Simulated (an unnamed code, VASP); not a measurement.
# CuCl2 in two plane-wave programs, part 3 of 3

Wanted: the spread between two codes on one cell, functional and k mesh.  The cell is taken from a series of runs on this material, whose earlier steps may have relaxed or scaled it; both programs get it as it stands.

VASP 6.6.1 and the unnamed code.

So far. Step 4 (Differences): The forces differ by 60 meV/Å r.m.s., which is 40.9 % of the r.m.s. force of 0.15 eV/Å (both taken over all components).

## (7) VASP: electric field gradients, r2SCAN

Level of this step: r2SCAN, spin-polarised from a ferromagnetic start; plane waves and PAW (Cu, Cl) (VASP).

The same cell, functional, mesh and smearing now go to VASP, with its own data sets and cutoff.

INCAR reads:

```
SYSTEM = CuCl2
PREC = Accurate
ENCUT = 400
EDIFF = 1E-06
NELM = 100
ISMEAR = -1
SIGMA = 0.01
LREAL = .FALSE.
ALGO = Normal
METAGGA = R2SCAN
LASPH = .TRUE.
NBANDS = 21
ISPIN = 2
MAGMOM = 0.58 0.17 0.17
LMAXMIX = 4
LORBIT = 11
LWAVE = .FALSE.
LCHARG = .FALSE.
KPAR = 2
ISIF = 2
LEFG = .TRUE.
```

POSCAR reads:

```
CuCl2
1.0
    3.4519000000     -1.6497500000      0.0000000000
    3.4519000000      1.6497500000      0.0000000000
   -3.2677500000      0.0000000000      5.7746100000
Cu Cl
1 2
Direct
    0.0000000000      0.0000000000      0.0000000000
    0.2754000000      0.2754000000      0.7706000000
    0.7246000000      0.7246000000      0.2294000000
```

KPOINTS reads:

```
Automatic mesh
0
Gamma
6 6 3
0 0 0
```

The projector-augmented-wave data sets are Cu and Cl (PBE family, release 64).

Run with:

```bash
> mpirun -np 2 vasp_std
```

Numbers of over 12 decimals in the logs are rounded to 6 here.

The log of the run:

```text
[banner, memory and clock lines left out]
running    2 mpi-ranks, on    1 nodes
[...]
|                                                                             |
|               ----> ADVICE to this user running VASP <----                  |
|                                                                             |
|     You enforced a specific xc type in the INCAR file but a different       |
|     [... a line on the potential file left out ...]
|     I HOPE YOU KNOW WHAT YOU ARE DOING!                                     |
|                                                                             |

 LDA part: xc-table for (None), standard interpolation
 POSCAR, INCAR and KPOINTS ok, starting setup
[...]
entering main loop
       N       E                     dE             d eps       ncg     rms          rms(c)
DAV:   1     0.164580654729E+03    0.16458E+03   -0.96841E+03  2872   0.105E+03
DAV:   2    -0.118856386467E+02   -0.17647E+03   -0.16464E+03  3082   0.264E+02
[...]
0.0000000    -0.0000000     0.0000000     8.7029467   -60.7471807    61.7228664
     0.0000382    -0.0000000     0.0000000     8.7029152   -60.7469611    61.7226429
     0.0000526    -0.0000000     0.0000000     8.7028962   -60.7468283    61.7225079
     0.0000724    -0.0000000     0.0000000     8.7028646   -60.7466079    61.7222837
     0.0000997    -0.0000000     0.0000000     8.7028126   -60.7462450    61.7219146

ion   3
     0.0000000    -0.0000000     0.0000000     0.5551128    -3.7699179     3.8031536
     0.0000382    -0.0000000     0.0000000     0.5551128    -3.7699179     3.8031535
     0.0000526    -0.0000000     0.0000000     0.5551128    -3.7699178     3.8031535
     0.0000724    -0.0000000     0.0000000     0.5551128    -3.7699178     3.8031535
     0.0000997    -0.0000000     0.0000000     0.5551128    -3.7699177     3.8031534

     0.0000000    -0.0000000     0.0000000     8.7029467   -60.7471807    61.7228664
     0.0000382    -0.0000000     0.0000000     8.7029152   -60.7469611    61.7226429
     0.0000526    -0.0000000     0.0000000     8.7028962   -60.7468283    61.7225079
     0.0000724    -0.0000000     0.0000000     8.7028646   -60.7466079    61.7222837
     0.0000997    -0.0000000     0.0000000     8.7028126   -60.7462450    61.7219146

   1 F= -.25103364E+02 E0= -.25103364E+02  d E =-.131259E-13  mag=     1.0000
```

From OUTCAR (step 7):

```text
  Total        0.2243737      0.4977614      0.6412511      0.0000000      0.0000000      0.2443573
  in kB        5.4657968     12.1255887     15.6210304      0.0000000      0.0000000      5.9526030
  external PRESSURE =      11.0708053 kB  Pullay stress =       0.0000000 kB

 POSITION                                       TOTAL-FORCE (eV/Angst)
 -----------------------------------------------------------------------------------
      0.00000      0.00000      0.00000        -0.000000      0.000000     -0.000000
     -0.61682      0.00000      4.44991        -0.079630     -0.000000     -0.234432
      4.25287      0.00000      1.32470         0.079630     -0.000000      0.234432
 -----------------------------------------------------------------------------------
    total drift:                                0.000000     -0.000000     -0.000000

  FREE ENERGIE OF THE ION-ELECTRON SYSTEM (eV)
  ---------------------------------------------------
  free  energy   TOTEN  =       -25.1033642229 eV

  energy  without entropy=      -25.1033642229  energy(sigma->0) =      -25.10336422

 magnetization (x)
# of ion       s       p       d       tot
------------------------------------------
    1       -0.011  -0.009   0.567   0.547
    2        0.009   0.179   0.000   0.188
    3        0.009   0.179   0.000   0.188
--------------------------------------------------
tot          0.008   0.349   0.567   0.924

[... 2 parts as in an earlier step ...]

[... 1 further part left out ...]
[key lines of the parts left out:]
E-fermi :   1.5994
```

The PAW data sets were made with PBE, which is usual practice but a small mismatch for other functionals.

## (8) Side by side

What differs besides the data sets and the points named for the pairs above, as far as they apply: VASP keeps PBE cores, the unnamed code makes them for the functional; the cutoff is 500 eV in the unnamed code and 400 eV in VASP. Total energies have different zeros and are not compared.

Compared:

```csv
quantity,unnamed code,VASP,difference
gap on the k mesh (eV),0.851,0.832,+0.019
total moment (μB),1.00,1.00,0.00
moment on Cu1 (μB),0.57,0.55,+0.03
moment on Cl2 (μB),0.17,0.19,-0.02
moment on Cl3 (μB),0.17,0.19,-0.02
Vzz at Cu1 (V/Å²),-115.1,-128.3,+13.3
Vzz at Cl2 (V/Å²),-109.8,-107.7,-2.0
Vzz at Cl3 (V/Å²),-109.8,-107.7,-2.0
```

Forces (eV/Å; atoms numbered as in POSCAR):

```csv
atom,"unnamed code x, y, z","VASP x, y, z"
Cu1,"0.000, 0.000, 0.000","0.000, 0.000, 0.000"
Cl2,"-0.080, 0.000, -0.229","-0.080, 0.000, -0.234"
Cl3,"0.080, 0.000, 0.229","0.080, 0.000, 0.234"
```

The forces differ by 2.5 meV/Å r.m.s., which is 2.2 % of the r.m.s. force of 0.12 eV/Å (both taken over all components).

## (9) Looking for the cause

The difference is large enough to ask for its cause, so further runs change the set-up of one program at a time, as the table lists.

```csv
run,difference in Vzz at Cu1 (V/Å²)
as above,13
VASP with the data sets Cu_sv_GW and Cl_GW and a cutoff of 750 eV,-4.1
VASP with the data sets Cu and Cl_h and a cutoff of 660 eV,13
```

## (10) the unnamed code: electric field gradients, HSE06

Field gradients test the density near the nuclei, where the PAW reconstruction matters most.

The cell is taken from a series of runs on this material, whose earlier steps may have relaxed or scaled it; both programs get it as it stands.

input.yaml reads:

```yaml
crystal:
  lattice:
    - [3.4519, -1.64975, 0.0]
    - [3.4519, 1.64975, 0.0]
    - [-3.26775, 0.0, 5.77461]
  atoms:
    - { symbol: Cu, position: [0.0, 0.0, 0.0], spin: 1.0 }
    - { symbol: Cl, position: [0.2754, 0.2754, 0.7706] }
    - { symbol: Cl, position: [0.7246, 0.7246, 0.2294] }
magnetization:
  spin_polarized: true
kpoints:
  mp_grid: { grid: [4, 4, 2] }
scf:
  lower_state_search: "off"
  occupations: { method: fermi_dirac, width: 0.01 }
hamiltonian:
  xc: hse06
output:
  efg:
    contact_densities: true
    quadrupole_moments_barn: { Cu: -0.22, Cl: -0.08112 }
  forces: true
```

Run with:

```bash
> dft run input.yaml --threads 4 --pin off --max-ram 8192MiB --backend cpu --events-out ev --progress --plain --runs-dir out
```

The log of the run:

```text
[...]
Crystal: 3 atoms, lattice volume = 65.770 Å³
Basis set: ecut = 420 eV, 1287 PW (Γ), exchange–correlation on 54×54×90 points (8 copies of the dense FFT grid, shifted against one another)
Bands: 21, of which v1, the nominal top of the filled ones, is band 17 counted from 1 (16 counted from 0)
Symmetry: 4 space group operations
[...]
k-points: 14 of 32
[...]
--- Band table (eV; the first three rows and the last of 28) ---
  k-point 0 ↑: bands = [... 13 lower, 1.6873, 1.8432, 1.9876, 3.0282, 9.1070]
  k-point 1 ↑: bands = [... 13 lower, 1.4286, 1.5830, 2.1435, 3.0678, 10.3264]
  k-point 2 ↑: bands = [... 13 lower, 0.7442, 1.5168, 1.9580, 2.3744, 10.8488]
  k-point 13 ↓: bands = [... 13 lower, 1.1880, 1.4388, 1.8708, 6.0293, 11.1456]
  guard bands above this table: 3 of the run's 21 bands. The solve was not asked for them (output.publish_guard_bands: true or output.eigenvalues: true publishes all)
[key lines of the parts left out:]
Magnetization: 1.0000 μB (17.0000 up, 16.0000 down)
Free energy (F): -8786.450629 eV
Fermi energy:    4.319251 eV
```

The job ended after 21 s (4 threads of Arm Neoverse V2, shared host; peak memory 0.83 GiB).

## (11) VASP: electric field gradients, HSE06

The same cell, functional, mesh and smearing now go to VASP, with its own data sets and cutoff.

INCAR, as its differences from that of step 7:

```diff
@@ -9,3 +9,6 @@
 ALGO = Normal
-METAGGA = R2SCAN
+LHFCALC = .TRUE.
+AEXX = 0.25
+GGA = PE
+HFSCREEN = 0.208
 LASPH = .TRUE.
@@ -13,4 +16,5 @@
 ISPIN = 2
-MAGMOM = 0.58 0.17 0.17
+MAGMOM = 0.65 0.15 0.15
 LMAXMIX = 4
+PRECFOCK = Fast
 LORBIT = 11
```

POSCAR is that of step 7.

KPOINTS reads:

```
Automatic mesh
0
Gamma
4 4 2
0 0 0
```

Run with:

```bash
> mpirun -np 2 vasp_std
```

The log of the run:

```text
[banner, memory and clock lines left out]
running    2 mpi-ranks, on    1 nodes
[...]
LDA part: xc-table for (Slater+PW92), standard interpolation
 found WAVECAR, reading the header
 POSCAR, INCAR and KPOINTS ok, starting setup
[...]
reading WAVECAR
 the WAVECAR file was read successfully
 initial charge from wavefunction
 entering main loop
       N       E                     dE             d eps       ncg     rms          rms(c)
DAV:   1    -0.109306477846E+02   -0.10931E+02   -0.73237E-01  1564   0.355E+01    0.120E+00
DAV:   2    -0.109914378644E+02   -0.60790E-01   -0.30529E-01  1702   0.681E+00    0.105E+00
DAV:   3    -0.109945330468E+02   -0.30952E-02   -0.30865E-02  1632   0.712E+00    0.627E-01
DAV:   4    -0.109918155977E+02    0.27174E-02   -0.13675E-02  1769   0.313E+00    0.392E-01
[...]
DAV:   8    -0.109909168974E+02    0.81694E-05   -0.35682E-05  1861   0.779E-02    0.374E-02
DAV:   9    -0.109909169443E+02   -0.46952E-07   -0.12084E-05  1637   0.866E-02    0.220E-02
[...]
0.0000000    -0.0000303     0.0000133    11.3224114   -55.9284409    61.2613732
     0.0000382    -0.0000303     0.0000133    11.3223705   -55.9282381    61.2611511
     0.0000526    -0.0000303     0.0000133    11.3223458   -55.9281156    61.2610169
     0.0000724    -0.0000303     0.0000133    11.3223049   -55.9279121    61.2607941
     0.0000997    -0.0000303     0.0000133    11.3222373   -55.9275771    61.2604272

ion   3
     0.0000000     0.0000006    -0.0000002     0.7380699    -3.3804578     3.7237833
     0.0000382     0.0000006    -0.0000002     0.7380699    -3.3804578     3.7237833
     0.0000526     0.0000006    -0.0000002     0.7380699    -3.3804578     3.7237832
     0.0000724     0.0000006    -0.0000002     0.7380699    -3.3804577     3.7237832
     0.0000997     0.0000006    -0.0000002     0.7380699    -3.3804577     3.7237831

     0.0000000    -0.0000336     0.0000023    11.3224088   -55.9284378    61.2613614
     0.0000382    -0.0000336     0.0000023    11.3223680   -55.9282350    61.2611393
     0.0000526    -0.0000336     0.0000023    11.3223433   -55.9281124    61.2610051
     0.0000724    -0.0000336     0.0000023    11.3223023   -55.9279090    61.2607823
     0.0000997    -0.0000336     0.0000023    11.3222348   -55.9275740    61.2604153

   1 F= -.10990918E+02 E0= -.10990918E+02  d E =-.211463E-12  mag=     1.0000
```

OUTCAR, selected parts (step 11):

```text
  Total        0.7204832      0.8768438      1.0297640      0.0000000      0.0000000      0.2500447
  in kB       17.5511435     21.3601262     25.0852994      0.0000000      0.0000000      6.0911487
  external PRESSURE =      21.3321897 kB  Pullay stress =       0.0000000 kB

 POSITION                                       TOTAL-FORCE (eV/Angst)
 -----------------------------------------------------------------------------------
      0.00000      0.00000      0.00000         0.000000      0.000000      0.000000
     -0.61682      0.00000      4.44991        -0.089829      0.000000     -0.233100
      4.25287      0.00000      1.32470         0.089829      0.000000      0.233100
 -----------------------------------------------------------------------------------
    total drift:                                0.000000      0.000001     -0.000002

  FREE ENERGIE OF THE ION-ELECTRON SYSTEM (eV)
  ---------------------------------------------------
  free  energy   TOTEN  =       -10.9909176723 eV

  energy  without entropy=      -10.9909176723  energy(sigma->0) =      -10.99091767

 magnetization (x)
# of ion       s       p       d       tot
------------------------------------------
    1       -0.010  -0.009   0.639   0.620
    2        0.008   0.150   0.000   0.158
    3        0.008   0.150   0.000   0.158
--------------------------------------------------
tot          0.006   0.292   0.639   0.936

[... 1 part as in an earlier step ...]

[... 2 further parts left out ...]
[key lines of the parts left out:]
E-fermi :   0.7543
```

The k-mesh is coarse for exact exchange; levels may shift by about 0.1 eV on a finer one.

## (12) Comparison

What differs besides the data sets and the points named for the pairs above, as far as they apply: exact exchange at q = 0 is treated differently, which shows on coarse meshes; VASP takes a coarser grid for exact exchange (PRECFOCK = Fast). Total energies have different zeros and are not compared.

Compared:

```csv
quantity,unnamed code,VASP,difference
gap on the k mesh (eV),2.491,2.456,+0.035
total moment (μB),1.00,1.00,0.00
moment on Cu1 (μB),0.65,0.62,+0.03
moment on Cl2 (μB),0.15,0.16,-0.01
moment on Cl3 (μB),0.15,0.16,-0.01
Vzz at Cu1 (V/Å²),-148.7,-164.4,+15.7
Vzz at Cl2 (V/Å²),-104.3,-102.4,-2.0
Vzz at Cl3 (V/Å²),-104.3,-102.4,-2.0
```

Forces (eV/Å; atoms numbered as in POSCAR):

```csv
atom,"unnamed code x, y, z","VASP x, y, z"
Cu1,"0.000, 0.000, 0.000","0.000, 0.000, 0.000"
Cl2,"-0.096, 0.000, -0.238","-0.090, 0.000, -0.233"
Cl3,"0.096, 0.000, 0.238","0.090, 0.000, 0.233"
```

The forces differ by 3.6 meV/Å r.m.s., which is 3.0 % of the r.m.s. force of 0.12 eV/Å (both taken over all components).

## (13) Results

```
difference in moment on Cu1 (electric field gradients, PBE, DFT+U) : -0.14 μB
difference in Vzz at Cu1 (electric field gradients, r2SCAN)        : 13 V/Å²
difference in Vzz at Cu1 (electric field gradients, HSE06)         : 16 V/Å²
```

The difference in moment on Cu1 is -0.14 μB (electric field gradients, PBE, DFT+U). For electric field gradients, PBE, DFT+U: no further run halves the difference in moment on Cu1. For electric field gradients, r2SCAN: with VASP with the data sets Cu_sv_GW and Cl_GW and a cutoff of 750 eV the difference in Vzz at Cu1 shrinks in size, from 13 to -4.1 V/Å². How closely two codes agree says nothing of how well the functional describes the real material.

[Lines on the potential files, build, host, timing and source positions are cut from VASP's logs without a mark.]

[Logs are printed without paths, hosts, clocks, repeated set-up lines and the standing remarks that a program may print on its own settings, such as how far it seeks lower states.]

[Hosts, paths, dates, database ids (printed as entryN), source tags and the programs' standing remarks are cut or masked in the printed files.]
